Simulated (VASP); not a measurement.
# Band-edge properties of SbAs

The runs below take SbAs at its given cell and follow the band edges through several levels. The start is a cell from a database of measured crystal structures.

Calculated with VASP 6.6.1; LDA; plane waves and PAW (Sb, As), in the first sound run; inputs show where later runs differ.

## 1. Set-up

The structure is trigonal, space group R-3m (No. 166). The conventional cell has a = 4.026 Å, b = 4.026 Å, c = 10.837 Å, α = 90.00°, β = 90.00°, γ = 120.00°. Nearest to Sb lie 6 As at 2.94 Å. Nearest to As lie 6 Sb at 2.94 Å. Farther neighbours are not listed.

## 2. Relaxation of the atoms

The cell is kept as given; the atoms are relaxed first, so that no residual force shifts the band edges.

INCAR reads:

```
SYSTEM = SbAs
PREC = Accurate
ENCUT = 400
EDIFF = 1E-06
NELM = 100
ISMEAR = 0
SIGMA = 0.02
LREAL = .FALSE.
ALGO = Normal
GGA = CA
NBANDS = 11
LORBIT = 11
LWAVE = .FALSE.
LCHARG = .FALSE.
KPAR = 4
IBRION = 2
NSW = 40
ISIF = 2
EDIFFG = -0.005
```

POSCAR reads:

```
SbAs
1.0
    2.0127501600      1.1620618460      3.6123330000
   -2.0127501600      1.1620618460      3.6123330000
    0.0000000000     -2.3241236930      3.6123330000
Sb As
1 1
Direct
    0.5000000000      0.5000000000      0.5000000000
    0.0000000000      0.0000000000      0.0000000000
```

KPOINTS reads:

```
Automatic mesh
0
Gamma
8 8 8
0 0 0
```

The projector-augmented-wave data sets are Sb and As (LDA family, release 64).

Run with:

```console
$ mpirun -np 4 vasp_std
```

Output:

```text
[banner, memory and clock lines left out]
running    4 mpi-ranks, on    1 nodes
 distrk:  each k-point on    1 cores,    4 groups
 distr:  one band on    1 cores,    1 groups

 POSCAR found type information on POSCAR SbAs
 POSCAR found :  2 types and       2 ions
 LDA part: xc-table for (Slater(with rela. corr.)+CA(PZ))
 , standard interpolation
 POSCAR, INCAR and KPOINTS ok, starting setup
 FFT: planning ... GRIDC
 FFT: planning ... GRID_SOFT
 FFT: planning ... GRID
 WAVECAR not read
 entering main loop
       N       E                     dE             d eps       ncg     rms          rms(c)
DAV:   1     0.199879344826E+02    0.19988E+02   -0.32959E+03  1430   0.597E+02
DAV:   2    -0.879072338426E+01   -0.28779E+02   -0.27700E+02  2011   0.989E+01
DAV:   3    -0.101313884057E+02   -0.13407E+01   -0.13167E+01  1754   0.210E+01
DAV:   4    -0.101423512283E+02   -0.10963E-01   -0.10960E-01  1653   0.222E+00
DAV:   5    -0.101424337230E+02   -0.82495E-04   -0.82495E-04  1640   0.222E-01    0.292E+00
DAV:   6    -0.100627993875E+02    0.79634E-01   -0.38569E-01  1517   0.200E+00    0.175E+00
DAV:   7    -0.100614433050E+02    0.13561E-02   -0.20406E-02  1691   0.820E-01    0.729E-01
DAV:   8    -0.100601109417E+02    0.13324E-02   -0.18349E-03  1532   0.204E-01    0.106E-01
DAV:   9    -0.100600238172E+02    0.87124E-04   -0.38947E-04  1599   0.862E-02    0.449E-02
DAV:  10    -0.100600259577E+02   -0.21405E-05   -0.26177E-05  1619   0.318E-02    0.373E-03
DAV:  11    -0.100600256579E+02    0.29987E-06   -0.28645E-06  1057   0.703E-03
   1 F= -.10060026E+02 E0= -.10059959E+02  d E =-.100600E+02
 curvature:   0.00 expect dE= 0.000E+00 dE for cont linesearch  0.000E+00
 trial: gam= 0.00000 g(F)=  0.996E-60 g(S)=  0.000E+00 ort = 0.000E+00 (trialstep = 0.100E+01)
 search vector abs. value=  0.100E-09
 reached required accuracy - stopping structural energy minimisation
```

Elapsed: 6.6 s, on 4 MPI ranks of Intel Xeon Platinum 8259CL at 2.50GHz (Skylake/Cascade Lake), shared host; peak memory 0.58 GiB; 23 s of CPU time.

The logs omit lines about the potential files and the build; timing stands in the text.

Parts of OUTCAR (step 2):

```text
ion  position               nearest neighbor table
   1  0.500  0.500  0.500-   2 2.94   2 2.94   2 2.94   2 2.94   2 2.94   2 2.94
   2  0.000  0.000  0.000-   1 2.94   1 2.94   1 2.94   1 2.94   1 2.94   1 2.94

  LATTYP: Found a trigonal (rhomboedric) cell.
 ALAT       =     4.2954045960
 COS(alpha) =     0.5608614332

 Subroutine GETGRP returns: Found 12 space group operations
 (whereof 12 operations were pure point group operations)

The static configuration has the point symmetry D_3d.

 Found     65 irreducible k-points:

   k-points           NKPTS =     65   k-points in BZ     NKDIM =     65   number of bands    NBANDS=     11

   dimension x,y,z NGX =    28 NGY =   28 NGZ =   28
   dimension x,y,z NGXF=    56 NGYF=   56 NGZF=   56

   ENCUT  =  400.0 eV  29.40 Ry    5.42 a.u.   7.00  7.00  7.00*2*pi/ulx,y,z

   NELECT =      10.0000    total number of electrons

 k-points in reciprocal lattice and weights: Automatic mesh
   0.00000000  0.00000000  0.00000000       0.002
   0.12500000  0.00000000 -0.00000000       0.012
   0.25000000  0.00000000 -0.00000000       0.012
   0.37500000 -0.00000000 -0.00000000       0.012
   0.50000000  0.00000000 -0.00000000       0.006
   0.12500000  0.12500000 -0.00000000       0.012
   0.25000000  0.12500000  0.00000000       0.023
   0.37500000  0.12500000 -0.00000000       0.023
   0.50000000  0.12500000  0.00000000       0.023
[...]
-0.37500000  0.50000000  0.37500000       0.012
   0.50000000  0.50000000  0.50000000       0.002

 average (electrostatic) potential at core
       1 -87.6074       2 -51.8154

 E-fermi :   6.2858

 k-point     1 :       0.0000    0.0000    0.0000
  band No.  band energies     occupation
      1      -7.0708      2.00000
      2       1.0328      2.00000
      3       3.8539      2.00000
      4       5.0292      2.00000
      5       5.0292      2.00000
      6       9.7996      0.00000
      7       9.7996      0.00000
      8      10.2324      0.00000
      9      11.0503      0.00000
     10      12.1669      0.00000
    ...

 k-point     2 :       0.1250    0.0000   -0.0000
  band No.  band energies     occupation
      1      -6.8843      2.00000
      2       0.4087      2.00000
      3       4.0069      2.00000
      4       5.0258      2.00000
      5       5.1372      2.00000
      6       9.0316      0.00000
      7       9.0737      0.00000
      8       9.4441      0.00000
      9      11.5274      0.00000
     10      11.8314      0.00000
    ...

 k-point     3 :       0.2500    0.0000   -0.0000
  band No.  band energies     occupation
      1      -6.3336      2.00000
      2      -0.9648      2.00000
      3       4.2421      2.00000
      4       5.0746      2.00000
      5       5.4156      2.00000
      6       7.6373      0.00000
      7       7.8336      0.00000
      8       8.2383      0.00000
      9      11.9380      0.00000
     10      12.8805      0.00000
    ...

  Total       -1.2743422     -1.2743422     -2.5812597     -0.0000000      0.0000000      0.0000000
  in kB      -40.2752748    -40.2752747    -81.5800829     -0.0000000      0.0000000      0.0000000
  external PRESSURE =     -54.0435441 kB  Pullay stress =       0.0000000 kB

  energy-cutoff  :      400.00
  volume of cell :       50.69
      direct lattice vectors                 reciprocal lattice vectors
     2.012750160  1.162061846  3.612333000     0.248416326  0.143423233  0.092276469
    -2.012750160  1.162061846  3.612333000    -0.248416326  0.143423233  0.092276469
     0.000000000 -2.324123693  3.612333000     0.000000000 -0.286846466  0.092276469

 POSITION                                       TOTAL-FORCE (eV/Angst)
 -----------------------------------------------------------------------------------
      0.00000     -0.00000      5.41850         0.000000      0.000000      0.000000
      0.00000      0.00000      0.00000        -0.000000     -0.000000     -0.000000
 -----------------------------------------------------------------------------------
    total drift:                                0.000000      0.000000      0.000000

  FREE ENERGIE OF THE ION-ELECTRON SYSTEM (eV)
  ---------------------------------------------------
  free  energy   TOTEN  =       -10.0600256579 eV

  energy  without entropy=      -10.0598923452  energy(sigma->0) =      -10.05995900

 reached required accuracy - stopping structural energy minimisation

 total charge
# of ion       s       p       d       tot
------------------------------------------
    1        1.241   1.057   0.047   2.345
    2        1.303   1.353   0.033   2.689
--------------------------------------------------
tot          2.544   2.409   0.080   5.034

[... 3 further parts left out ...]
```

CONTCAR:

```
SbAs
   1.00000000000000
     2.0127501600000000    1.1620618460000001    3.6123330000000000
    -2.0127501600000000    1.1620618460000001    3.6123330000000000
     0.0000000000000000   -2.3241236930000002    3.6123330000000000
  Sb              As
     1     1
Direct
     0.5000000000000000    0.5000000000000000    0.5000000000000000
     0.0000000000000000    0.0000000000000000    0.0000000000000000
```

The k-mesh is coarse for a metal. The run keeps the 12 symmetry operations of its start, so it cannot find a distortion of lower symmetry.

The forces vanish from the start, and no atom moves.

This step gave:

| Property | Result |
| --- | --- |
| SCF cycles | 11 |
| electrons | 10 |
| bands | 11 |
| irreducible k-points | 65 |
| symmetry operations | 12 |
| free energy (TOTEN) | -10.06 eV |
| energy at zero smearing | -10.06 eV |
| Fermi energy | 6.286 eV |
| pressure | -5.404 GPa |
| metallic | yes |

## 3. Bands on a dense mesh

A dense even mesh and a path are solved together, since either alone can miss a band edge.

INCAR, as its differences from that of step 2:

```diff
@@ -10,3 +10,3 @@
 GGA = CA
-NBANDS = 11
+NBANDS = 17
 LORBIT = 11
@@ -15,5 +15,2 @@
 KPAR = 4
-IBRION = 2
-NSW = 40
 ISIF = 2
-EDIFFG = -0.005
```

POSCAR is that of step 2.

KPOINTS reads:

```
Automatic mesh
0
Gamma
12 12 12
0 0 0
```

KPOINTS_OPT reads:

```
Line mode
24
Line-mode
Reciprocal
  0.00000000   0.00000000   0.00000000 GAMMA
  0.50000000   0.00000000   0.00000000 L

  0.50000000   0.00000000   0.00000000 L
  0.50000000   0.23565754  -0.23565754 B1

  0.76434246   0.50000000   0.23565754 B
  0.50000000   0.50000000   0.50000000 Z

  0.50000000   0.50000000   0.50000000 Z
  0.00000000   0.00000000   0.00000000 GAMMA

  0.00000000   0.00000000   0.00000000 GAMMA
  0.36782877   0.00000000  -0.36782877 X

  0.63217123   0.36782877   0.00000000 Q
  0.50000000   0.50000000   0.00000000 F

  0.50000000   0.50000000   0.00000000 F
  0.63217123   0.63217123   0.23565754 P1

  0.63217123   0.63217123   0.23565754 P1
  0.50000000   0.50000000   0.50000000 Z

  0.50000000   0.00000000   0.00000000 L
  0.76434246   0.36782877   0.36782877 P
```

Run with:

```console
$ mpirun -np 4 vasp_std
```

Output:

```text
[... set-up lines as in an earlier step ...]
 entering main loop
       N       E                     dE             d eps       ncg     rms          rms(c)
DAV:   1     0.175570983483E+02    0.17557E+02   -0.31297E+03  6426   0.387E+02
DAV:   2    -0.900863416625E+01   -0.26566E+02   -0.25480E+02  8681   0.780E+01
DAV:   3    -0.101339035161E+02   -0.11253E+01   -0.11186E+01  7543   0.143E+01
DAV:   4    -0.101406881557E+02   -0.67846E-02   -0.67839E-02  8134   0.142E+00
DAV:   5    -0.101407515165E+02   -0.63361E-04   -0.63360E-04  7907   0.138E-01    0.291E+00
DAV:   6    -0.100628913643E+02    0.77860E-01   -0.34834E-01  7154   0.131E+00    0.170E+00
DAV:   7    -0.100612501687E+02    0.16412E-02   -0.14629E-02  7880   0.491E-01    0.784E-01
DAV:   8    -0.100598942939E+02    0.13559E-02   -0.15979E-03  7012   0.139E-01    0.688E-02
DAV:   9    -0.100598343190E+02    0.59975E-04   -0.39268E-04  7324   0.525E-02    0.390E-02
DAV:  10    -0.100598345762E+02   -0.25721E-06   -0.45340E-05  6899   0.243E-02    0.350E-03
DAV:  11    -0.100598343867E+02    0.18943E-06   -0.32222E-06  7118   0.702E-03
   1 F= -.10059834E+02 E0= -.10059750E+02  d E =-.168772E-03
 Start KPOINTS_OPT (optional k-point list driver)
k-point batch [1-189\216]
       N       E                     dE             ncg
DAV:   1     0.674915897464E+04   -0.37341E+05     6426
DAV:   2     0.180906717680E+04   -0.49401E+04     8747
DAV:   3     0.159276771846E+04   -0.21630E+03     7713
DAV:   4     0.159145487583E+04   -0.13128E+01     8100
DAV:   5     0.159144273514E+04   -0.12141E-01     8167
DAV:   6     0.159144255788E+04   -0.17726E-03     8104
DAV:   7     0.159144255501E+04   -0.28720E-05     6702
DAV:   8     0.159144255467E+04   -0.33330E-06     5557
k-point batch [190-216\216]
       N       E                     dE             ncg
DAV:   1     0.413744970409E+05   -0.65436E+04      918
DAV:   2     0.406721999000E+05   -0.70230E+03     1285
DAV:   3     0.406416006215E+05   -0.30599E+02     1044
DAV:   4     0.406414074175E+05   -0.19320E+00     1180
DAV:   5     0.406414054760E+05   -0.19415E-02     1065
DAV:   6     0.406414054465E+05   -0.29509E-04     1187
DAV:   7     0.406414054460E+05   -0.48496E-06      882
```

Wall time 33 s (4 MPI ranks); peak memory 1.1 GiB; 2.1 min of CPU time.

Parts of OUTCAR (step 3):

```text
The static configuration has the point symmetry D_3d.

 Found    189 irreducible k-points:

   k-points           NKPTS =    189   k-points in BZ     NKDIM =    189   number of bands    NBANDS=     17

   NELECT =      10.0000    total number of electrons

 E-fermi :   6.2796

 k-point     1 :       0.0000    0.0000    0.0000
  band No.  band energies     occupation
      1      -7.0706      2.00000
      2       1.0350      2.00000
      3       3.8533      2.00000
      4       5.0297      2.00000
      5       5.0297      2.00000
      6       9.8018      0.00000
      7       9.8018      0.00000
      8      10.2348      0.00000
      9      11.0509      0.00000
     10      12.1677      0.00000
    ...

 k-point     2 :       0.0833   -0.0000    0.0000
  band No.  band energies     occupation
      1      -6.9875      2.00000
      2       0.7404      2.00000
      3       3.9332      2.00000
      4       5.0267      2.00000
      5       5.0775      2.00000
      6       9.4268      0.00000
      7       9.4390      0.00000
      8       9.8255      0.00000
      9      11.2767      0.00000
     10      11.9444      0.00000
    ...

  Total       -1.2779240     -1.2779240     -2.4296155      0.0000000      0.0000000      0.0000000
  in kB      -40.3884773    -40.3884773    -76.7874054      0.0000000      0.0000000      0.0000000
  external PRESSURE =     -52.5214533 kB  Pullay stress =       0.0000000 kB

  FREE ENERGIE OF THE ION-ELECTRON SYSTEM (eV)
  ---------------------------------------------------
  free  energy   TOTEN  =       -10.0598343867 eV

  energy  without entropy=      -10.0596656144  energy(sigma->0) =      -10.05975000

 total charge
# of ion       s       p       d       tot
------------------------------------------
    1        1.244   1.057   0.047   2.348
    2        1.302   1.352   0.033   2.688
--------------------------------------------------
tot          2.546   2.409   0.080   5.036

[... 7 parts as in an earlier step ...]

[... 6 further parts left out ...]
```

Numbers from this step:

- bands: 17
- irreducible k-points: 189
- Fermi energy: 6.280 eV
- pressure: -5.252 GPa

The electronic bands at the labelled points (eV, zero at the Fermi level; # counts the bands kept):

| point | #1 | #2 | #3 | #4 | #5 | #6 | #7 | #8 |
| --- | --- | --- | --- | --- | --- | --- | --- | --- |
| Γ | -5.24 | -2.43 | -1.25 | -1.25 | 3.52 | 3.52 | 3.96 | 4.77 |
| 0.52 of the way | -7.38 | -2.01 | -1.19 | -0.84 | 1.24 | 1.45 | 1.86 | 5.72 |
| L | -9.80 | -1.23 | -0.86 | -0.75 | -0.08 | -0.06 | 0.44 | 8.29 |
| 0.52 of the way | -9.44 | -3.65 | -3.52 | -0.63 | -0.46 | 3.52 | 3.93 | 7.49 |
| B1 | -9.05 | -5.04 | -4.98 | -0.06 | 0.30 | 5.43 | 5.68 | 6.51 |
| jump to B | -9.05 | -5.04 | -4.98 | -0.06 | 0.30 | 5.43 | 5.68 | 6.51 |
| 0.52 of the way | -9.80 | -3.46 | -3.22 | 0.16 | 0.54 | 4.07 | 4.53 | 6.68 |
| Z | -10.23 | -0.45 | -0.45 | 0.34 | 0.34 | 0.41 | 1.23 | 8.41 |
| 0.52 of the way | -7.59 | -1.06 | -1.06 | -0.75 | 1.94 | 1.94 | 2.56 | 5.57 |
| Γ | -5.24 | -2.43 | -1.25 | -1.25 | 3.52 | 3.52 | 3.96 | 4.77 |
| 0.52 of the way | -7.70 | -3.29 | -0.84 | -0.20 | -0.05 | 0.19 | 4.44 | 5.66 |
| X | -8.97 | -5.36 | -3.34 | -2.77 | 3.04 | 3.27 | 5.25 | 6.29 |
| jump to Q | -8.97 | -5.36 | -3.34 | -2.77 | 3.04 | 3.27 | 5.25 | 6.29 |
| 0.48 of the way | -8.24 | -5.75 | -3.84 | -3.15 | 3.30 | 4.57 | 4.64 | 6.79 |
| F | -7.84 | -5.90 | -4.03 | -3.27 | 2.54 | 5.28 | 5.52 | 7.00 |
| 0.48 of the way | -8.20 | -5.81 | -3.68 | -3.16 | 2.86 | 4.74 | 5.14 | 6.78 |
| P1 | -9.01 | -5.51 | -2.84 | -2.78 | 3.52 | 3.73 | 4.33 | 6.15 |
| 0.52 of the way | -9.90 | -3.45 | -1.76 | -1.38 | 1.98 | 2.63 | 4.40 | 6.41 |
| Z | -10.23 | -0.45 | -0.45 | 0.34 | 0.34 | 0.41 | 1.23 | 8.41 |
| jump to L | -9.80 | -1.23 | -0.86 | -0.75 | -0.08 | -0.06 | 0.44 | 8.29 |
| 0.52 of the way | -9.55 | -4.06 | -1.97 | -1.68 | 1.64 | 2.00 | 3.18 | 5.76 |
| P | -9.01 | -5.51 | -2.84 | -2.78 | 3.52 | 3.73 | 4.33 | 6.15 |

Of the projections kept (Sb, As), the largest for each band there; the rest of the weight can lie on other orbitals:

| point | #1 | #2 | #3 | #4 | #5 | #6 | #7 | #8 |
| --- | --- | --- | --- | --- | --- | --- | --- | --- |
| Γ | Sb 0.51 | As 0.58 | As 0.63 | As 0.63 | Sb 0.63 | Sb 0.63 | Sb 0.58 | Sb 0.64 |
| L | Sb 0.91 | As 0.91 | Sb 0.78 | As 0.94 | Sb 0.94 | Sb 0.74 | As 0.56 | Sb 0.56 |
| B1 | Sb 0.96 | Sb 0.50 | As 0.53 | As 0.80 | Sb 0.83 | As 0.77 | As 0.72 | Sb 0.74 |
| B | Sb 0.96 | Sb 0.50 | As 0.53 | As 0.80 | Sb 0.83 | As 0.77 | As 0.72 | Sb 0.74 |
| Z | Sb 0.91 | As 0.94 | As 0.94 | Sb 0.94 | Sb 0.94 | Sb 0.56 | As 0.55 | As 0.58 |
| Γ | Sb 0.51 | As 0.58 | As 0.63 | As 0.63 | Sb 0.63 | Sb 0.63 | Sb 0.58 | Sb 0.64 |

The electronic bands as a text plot (rows in eV, shown from -8.0 to 5.9 only; labels by their first letter):

```
    5.6 |*****        ****        *  ******  *    **   *      * *
    5.0 |**          *    *        *******  *  * ****  **      *
    4.4 |           *     *               **    *   ***        **
    3.9 |*          *      *        ******      *    **  *      *
    3.3 |**        *       *       ****        *      **      * *
    2.7 |  *       *        *     **   *      *  ****  **      *
    2.1 |   *               *    **          **         ***   **
    1.5 |   **    *          * ***      *    *           *** **
    1.0 |    *** **          ** *        *  *             * **
    0.4 |     ****     *********          ***              **
   -0.2 |      ***  ****      * **       ***              * *
   -0.8 |   *********        * ****     * **              ****
   -1.3 |*********                ******** **            *   *
   -1.9 |   ***   *         *       *       **         ** * * **
   -2.5 |***       *       *         *****   **       **       **
   -3.1 |          *       *              *   ********   *   *
   -3.7 |           *     *                *   ***  *
   -4.2 |            *   *                  *     **    *     *
   -4.8 |             ***                    **        *       *
   -5.4 |**                          ***       **    **         *
   -6.0 |  *                        *            ****
   -6.6 |                          *    *
   -7.1 |   *                     *      *
   -7.7 |    *                            *       **
         Γ       L    B|B     Z      Γ        X|Q F  P    Z|L   P
```

At -5.3 GPa the cell is away from the equilibrium volume of this level: left free, it would shrink.

(Part 1 of 3 ends here.)

[Lines on the potential files, build, host, timing and source positions are cut from VASP's logs without a mark.]

[Logs are printed without paths, hosts, clocks, repeated set-up lines and the standing remarks that a program may print on its own settings, such as how far it seeks lower states.]

[Hosts, paths, dates, database ids (printed as entryN), source tags and the programs' standing remarks are cut or masked in the printed files.]

[In band tables of VASP the shares of atoms and orbitals are scaled to a sum of 1 inside the atoms' spheres.]
